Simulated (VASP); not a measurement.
# A vacancy on the Sn site in SnPHO3, part 10 of 17

How easily does a vacancy on the Sn site form in SnPHO3? The host is relaxed first, then a supercell is run with and without the defect. The start is a cell from a database of measured crystal structures.

VASP 6.6.1, plane waves and PAW; the level of theory is named at each step.

So far. Step 6 (Reference Sn): The run ended after 7 ionic steps, 0.003 eV below its first step, once forces and stress met EDIFFG = -0.02. Step 6 (Reference Sn): Energy at zero smearing: -8.49029 eV.

### 12. Going on with the relaxation

Level of this step: PBEsol, spin-polarised, with small moments to start from; plane waves and PAW (Sn, P, O, H) (VASP).

This cell carries charge -1, set by NELECT and balanced by a uniform background.

File INCAR:

```
SYSTEM = Sn3P4H4O12
PREC = Normal
ENCUT = 400
EDIFF = 1E-05
NELM = 120
ISMEAR = 0
SIGMA = 0.05
LREAL = Auto
ALGO = Fast
GGA = PS
NELECT = 109
NBANDS = 91
ISPIN = 2
MAGMOM = 0 0 0 0 0 0 0 0.6 0 0.6 0 0 0 0.6 0 0 0.6 0 0 0 0 0 0
LORBIT = 11
LWAVE = True
LCHARG = .FALSE.
NCORE = 4
LASPH = .TRUE.
IBRION = 2
NSW = 50
ISIF = 2
EDIFFG = -0.03
POTIM = 0.25
MAXMIX = 40
ISYM = 0
```

File POSCAR:

```
Sn3P4H4O12
1.0
    3.5198677283     -6.0019108099     -0.0608272727
    3.5198677283      6.0019108099     -0.0608272727
   -4.9286754234      0.0000000000      8.0123231586
Sn P O H
3 4 12 4
Direct
    0.9742729832      0.2376169718      0.7771936071
    0.2671315074      0.9856504252      0.0383515891
    0.2476235417      0.9072591581      0.5104629589
    0.3617288229      0.6567267511      0.2027493637
    0.3542799699      0.5951241928      0.6906697289
    0.6544202730      0.4078313952      0.4670422566
    0.6143433263      0.3392992850      0.9253082761
    0.1997338566      0.6521597072      0.2877809211
    0.2206635654      0.6006503196      0.7992161614
    0.6094760287      0.2151368327      0.0371630892
    0.6151670416      0.2123214867      0.5301135671
    0.4640629145      0.8718752670      0.1605405934
    0.4452169537      0.8244001731      0.6563327986
    0.9227680851      0.5726088222      0.4921337147
    0.8362235435      0.4222031837      0.8903406402
    0.2242054416      0.3987280815      0.0488223407
    0.2119660039      0.3413916662      0.5422658910
    0.4442708368      0.2814363537      0.2893507468
    0.3557892899      0.1754419909      0.7648738647
    0.5775571715      0.7022025463      0.3177299372
    0.5921532801      0.6719539269      0.8047770278
    0.6483536349      0.5639931939      0.0121822322
    0.6287264578      0.5735634993      0.5695836237
```

File KPOINTS:

```
Automatic mesh
0
Gamma
2 2 2
0 0 0
```

The projector-augmented-wave data sets are Sn, P, O and H (PBE family, release 64).

Command:

```sh
$ mpirun -np 4 vasp_std
```

What it wrote:

```text
[... set-up lines as in an earlier step ...]
 entering main loop
       N       E                     dE             d eps       ncg     rms          rms(c)
DAV:   1     0.545595541457E+03    0.54560E+03   -0.44504E+04  2912   0.867E+02
DAV:   2    -0.111605660431E+03   -0.65720E+03   -0.62705E+03  3626   0.233E+02
DAV:   3    -0.160532367455E+03   -0.48927E+02   -0.48322E+02  3584   0.651E+01
DAV:   4    -0.161150387666E+03   -0.61802E+00   -0.61641E+00  3624   0.783E+00
DAV:   5    -0.161160086055E+03   -0.96984E-02   -0.96934E-02  3560   0.914E-01BRMIX: very serious problems
 the old and the new charge density differ
 old charge density:   108.00000 new  109.00001
    0.404E+01
RMM:   6    -0.144107408079E+03    0.17053E+02   -0.44376E+01  2912   0.177E+01    0.176E+01
RMM:   7    -0.143843768223E+03    0.26364E+00   -0.31187E+00  2912   0.474E+00    0.880E+00
RMM:   8    -0.143617585859E+03    0.22618E+00   -0.71235E-01  2912   0.273E+00    0.148E+00
RMM:   9    -0.143647884030E+03   -0.30298E-01   -0.13782E-01  2914   0.108E+00    0.518E-01
[...]
4 F= -.14366203E+03 E0= -.14366203E+03  d E =-.263595E-02  mag=     0.0001
   7 F= -.14366629E+03 E0= -.14366629E+03  d E =-.240534E-02  mag=     0.0000
  10 F= -.14367170E+03 E0= -.14367170E+03  d E =-.196518E-02  mag=    -0.0001
  13 F= -.14367391E+03 E0= -.14367391E+03  d E =-.198568E-02  mag=     0.0000
  16 F= -.14367676E+03 E0= -.14367676E+03  d E =-.152596E-02  mag=    -0.0001
  19 F= -.14367776E+03 E0= -.14367776E+03  d E =-.252564E-02  mag=     0.0000
  22 F= -.14367889E+03 E0= -.14367889E+03  d E =-.113568E-02  mag=     0.0000
  25 F= -.14368078E+03 E0= -.14368078E+03  d E =-.414102E-03  mag=    -0.0000
  28 F= -.14368163E+03 E0= -.14368163E+03  d E =-.801193E-03  mag=     0.0000
  31 F= -.14368239E+03 E0= -.14368239E+03  d E =-.366704E-03  mag=     0.0000
  34 F= -.14368301E+03 E0= -.14368301E+03  d E =-.513374E-03  mag=     0.0000
  37 F= -.14368366E+03 E0= -.14368366E+03  d E =-.251629E-03  mag=     0.0000
  38 F= -.14368368E+03 E0= -.14368368E+03  d E =-.272804E-03  mag=     0.0000
  39 F= -.14368392E+03 E0= -.14368392E+03  d E =-.239032E-03  mag=     0.0000
 trial-energy change:   -0.000239  1 .order   -0.000225   -0.000283   -0.000167
 step:   2.0466(harm=  2.0466)  dis= 0.00358  next Energy=  -143.684023 (dE=-0.346E-03)
 reached required accuracy - stopping structural energy minimisation
 writing wavefunctions
```

The job ended after 6.7 min (4 MPI ranks of Intel Xeon 6975P-C (Granite Rapids), shared host; peak memory 0.77 GiB).

Parts of OUTCAR (step 12):

```text
  Total       -4.4028979      0.5764879      0.9029463     -1.2086603     -2.2096329     -1.2340454
  in kB      -21.0613517      2.7576416      4.3192618     -5.7816511    -10.5698238     -5.9030811
  external PRESSURE =      -4.6614828 kB  Pullay stress =       0.0000000 kB

 POSITION                                       TOTAL-FORCE (eV/Angst)
 -----------------------------------------------------------------------------------
      0.45760     -4.41070      6.17549        -0.000054      0.006312      0.005637
      4.23879      4.31955      0.23931         0.003039     -0.027024      0.002509
      1.51114      3.95813      4.01550         0.002438     -0.004855     -0.016120
      2.58619      1.78977      1.57481         0.012500      0.016326     -0.004827
     -0.07068      1.40711      5.42860        -0.007067      0.015378     -0.009834
      1.41785     -1.46158      3.68834         0.006222      0.011219     -0.006112
     -1.19102     -1.65203      7.36674         0.002865      0.009257     -0.003625
      1.56320      2.73848      2.23086        -0.015069      0.011223      0.002613
     -1.00382      2.22363      6.37897        -0.003378     -0.000750     -0.015613
      2.73862     -2.36064      0.27322        -0.002161      0.002932      0.013377
      0.26554     -2.37234      4.21065        -0.016163     -0.012366      0.004563
      3.91293      2.48122      1.24507         0.003263     -0.012255      0.002285
      1.22609      2.22820      5.10995        -0.018747      0.001335     -0.001334
      2.80379     -2.12559      3.86071         0.003778      0.004758      0.006848
[...]
-----------------------------------------------------------------------------------
    total drift:                                0.003454     -0.027553      0.006599

  FREE ENERGIE OF THE ION-ELECTRON SYSTEM (eV)
  ---------------------------------------------------
  free  energy   TOTEN  =      -143.6839162983 eV

  energy  without entropy=     -143.6839162942  energy(sigma->0) =     -143.68391630

 magnetization (x)
# of ion       s       p       d       tot
------------------------------------------
    1        0.000   0.000   0.000   0.000
    2        0.000   0.000  -0.000   0.000
    3        0.000   0.000  -0.000   0.000
    4       -0.000  -0.000   0.000  -0.000
    5       -0.000   0.000   0.000  -0.000
    6       -0.000  -0.000   0.000  -0.000
    7       -0.000  -0.000   0.000  -0.000
    8        0.000   0.000   0.000   0.000
    9       -0.000   0.000   0.000   0.000
   10        0.000   0.000   0.000   0.000
   11        0.000  -0.000   0.000  -0.000
   12        0.000   0.000   0.000   0.000
   13       -0.000   0.000   0.000   0.000
[...]
--------------------------------------------------
tot          0.000   0.000  -0.000   0.000

[... 3 parts as in an earlier step ...]

[... 1 further part left out ...]
[key lines of the parts left out:]
E-fermi :   1.5881
```

The steps of the relaxation (22 of 39):

| step | energy less that of the first step (eV) | largest force (eV/Å) |
| --- | --- | --- |
| 1 | 0.0000 | 0.2108 |
| 3 | -0.0024 | 0.1338 |
| 5 | -0.0069 | 0.1921 |
| 6 | -0.0086 | 0.0966 |
| 8 | -0.0109 | 0.1234 |
| 10 | -0.0147 | 0.1460 |
| 12 | -0.0166 | 0.1073 |
| 14 | -0.0182 | 0.1094 |
| 15 | -0.0182 | 0.1689 |
| 17 | -0.0206 | 0.0894 |
| 19 | -0.0207 | 0.1158 |
| 21 | -0.0218 | 0.1384 |
| 23 | -0.0229 | 0.0758 |
| 25 | -0.0237 | 0.1252 |
| 26 | -0.0238 | 0.0650 |
| 28 | -0.0246 | 0.0877 |
| 30 | -0.0250 | 0.0683 |
| 32 | -0.0255 | 0.0684 |
| 34 | -0.0260 | 0.0682 |
| 35 | -0.0263 | 0.0452 |
| 37 | -0.0266 | 0.0391 |
| 39 | -0.0269 | 0.0273 |

The atoms that moved most (Å):

| atom | dx | dy | dz | length |
| --- | --- | --- | --- | --- |
| H21 | 0.022 | -0.071 | -0.108 | 0.131 |
| O17 | -0.076 | 0.020 | -0.040 | 0.088 |
| O13 | -0.008 | -0.048 | -0.072 | 0.086 |
| O9 | 0.044 | -0.057 | 0.025 | 0.077 |
| H20 | -0.016 | 0.041 | 0.045 | 0.063 |
| P5 | -0.008 | -0.038 | -0.048 | 0.062 |
| O11 | -0.034 | 0.045 | 0.014 | 0.059 |
| H23 | 0.047 | 0.009 | 0.024 | 0.053 |

The relaxed structure:

```cif
data_structure
_symmetry_space_group_name_H-M 'P 1'
_symmetry_Int_Tables_number 1
_cell_length_a 6.9582
_cell_length_b 6.9582
_cell_length_c 9.4069
_cell_angle_alpha 105.812
_cell_angle_beta 105.812
_cell_angle_gamma 119.213
_cell_volume 334.94
loop_
_atom_site_label
_atom_site_type_symbol
_atom_site_fract_x
_atom_site_fract_y
_atom_site_fract_z
_atom_site_occupancy
Sn1 Sn 0.97856 0.24368 0.78003 1
Sn2 Sn 0.26988 0.98958 0.03943 1
Sn3 Sn 0.24187 0.90135 0.50984 1
P4 P 0.36130 0.65950 0.20430 1
P5 P 0.35208 0.58653 0.68466 1
P6 P 0.65108 0.40756 0.46837 1
P7 P 0.61725 0.34200 0.92671 1
O8 O 0.19333 0.64960 0.28483 1
O9 O 0.23402 0.60451 0.80251 1
O10 O 0.61399 0.22068 0.04044 1
O11 O 0.60764 0.21237 0.53175 1
O12 O 0.46507 0.87847 0.16559 1
O13 O 0.44172 0.81297 0.64729 1
O14 O 0.92061 0.56646 0.49314 1
O15 O 0.84077 0.42737 0.89356 1
O16 O 0.23082 0.40520 0.04988 1
O17 O 0.19586 0.32854 0.53703 1
O18 O 0.44226 0.28465 0.29061 1
O19 O 0.35866 0.17266 0.76546 1
H20 H 0.57583 0.70737 0.32335 1
H21 H 0.59165 0.65962 0.79117 1
H22 H 0.64904 0.56577 0.01241 1
H23 H 0.63682 0.58314 0.57265 1
```

The spin moment in the PAW sphere vanishes on all atoms.

The run ended after 39 ionic steps, 0.027 eV below its first step, once the forces on the free atoms met EDIFFG = -0.03.

The 3 first neighbours (O) lie 2.19 Å from the site on average (2.16 to 2.22) in the perfect crystal and 2.59 Å on average after the relaxation (+18.5 %, spread from 2.29 to 2.93 Å).

Levels at the Fermi energy are partly filled: the carrier is shared among close levels or spread over a band.

(Continued in part 11 of 17.)

[Lines on the potential files, build, host, timing and source positions are cut from VASP's logs without a mark.]

[Logs are printed without paths, hosts, clocks, repeated set-up lines and the standing remarks that a program may print on its own settings, such as how far it seeks lower states.]

[Hosts, paths, dates, database ids (printed as entryN), source tags and the programs' standing remarks are cut or masked in the printed files.]

[In band tables of VASP the shares of atoms and orbitals are scaled to a sum of 1 inside the atoms' spheres.]

[Runs that stopped without an error message from VASP are left out.]
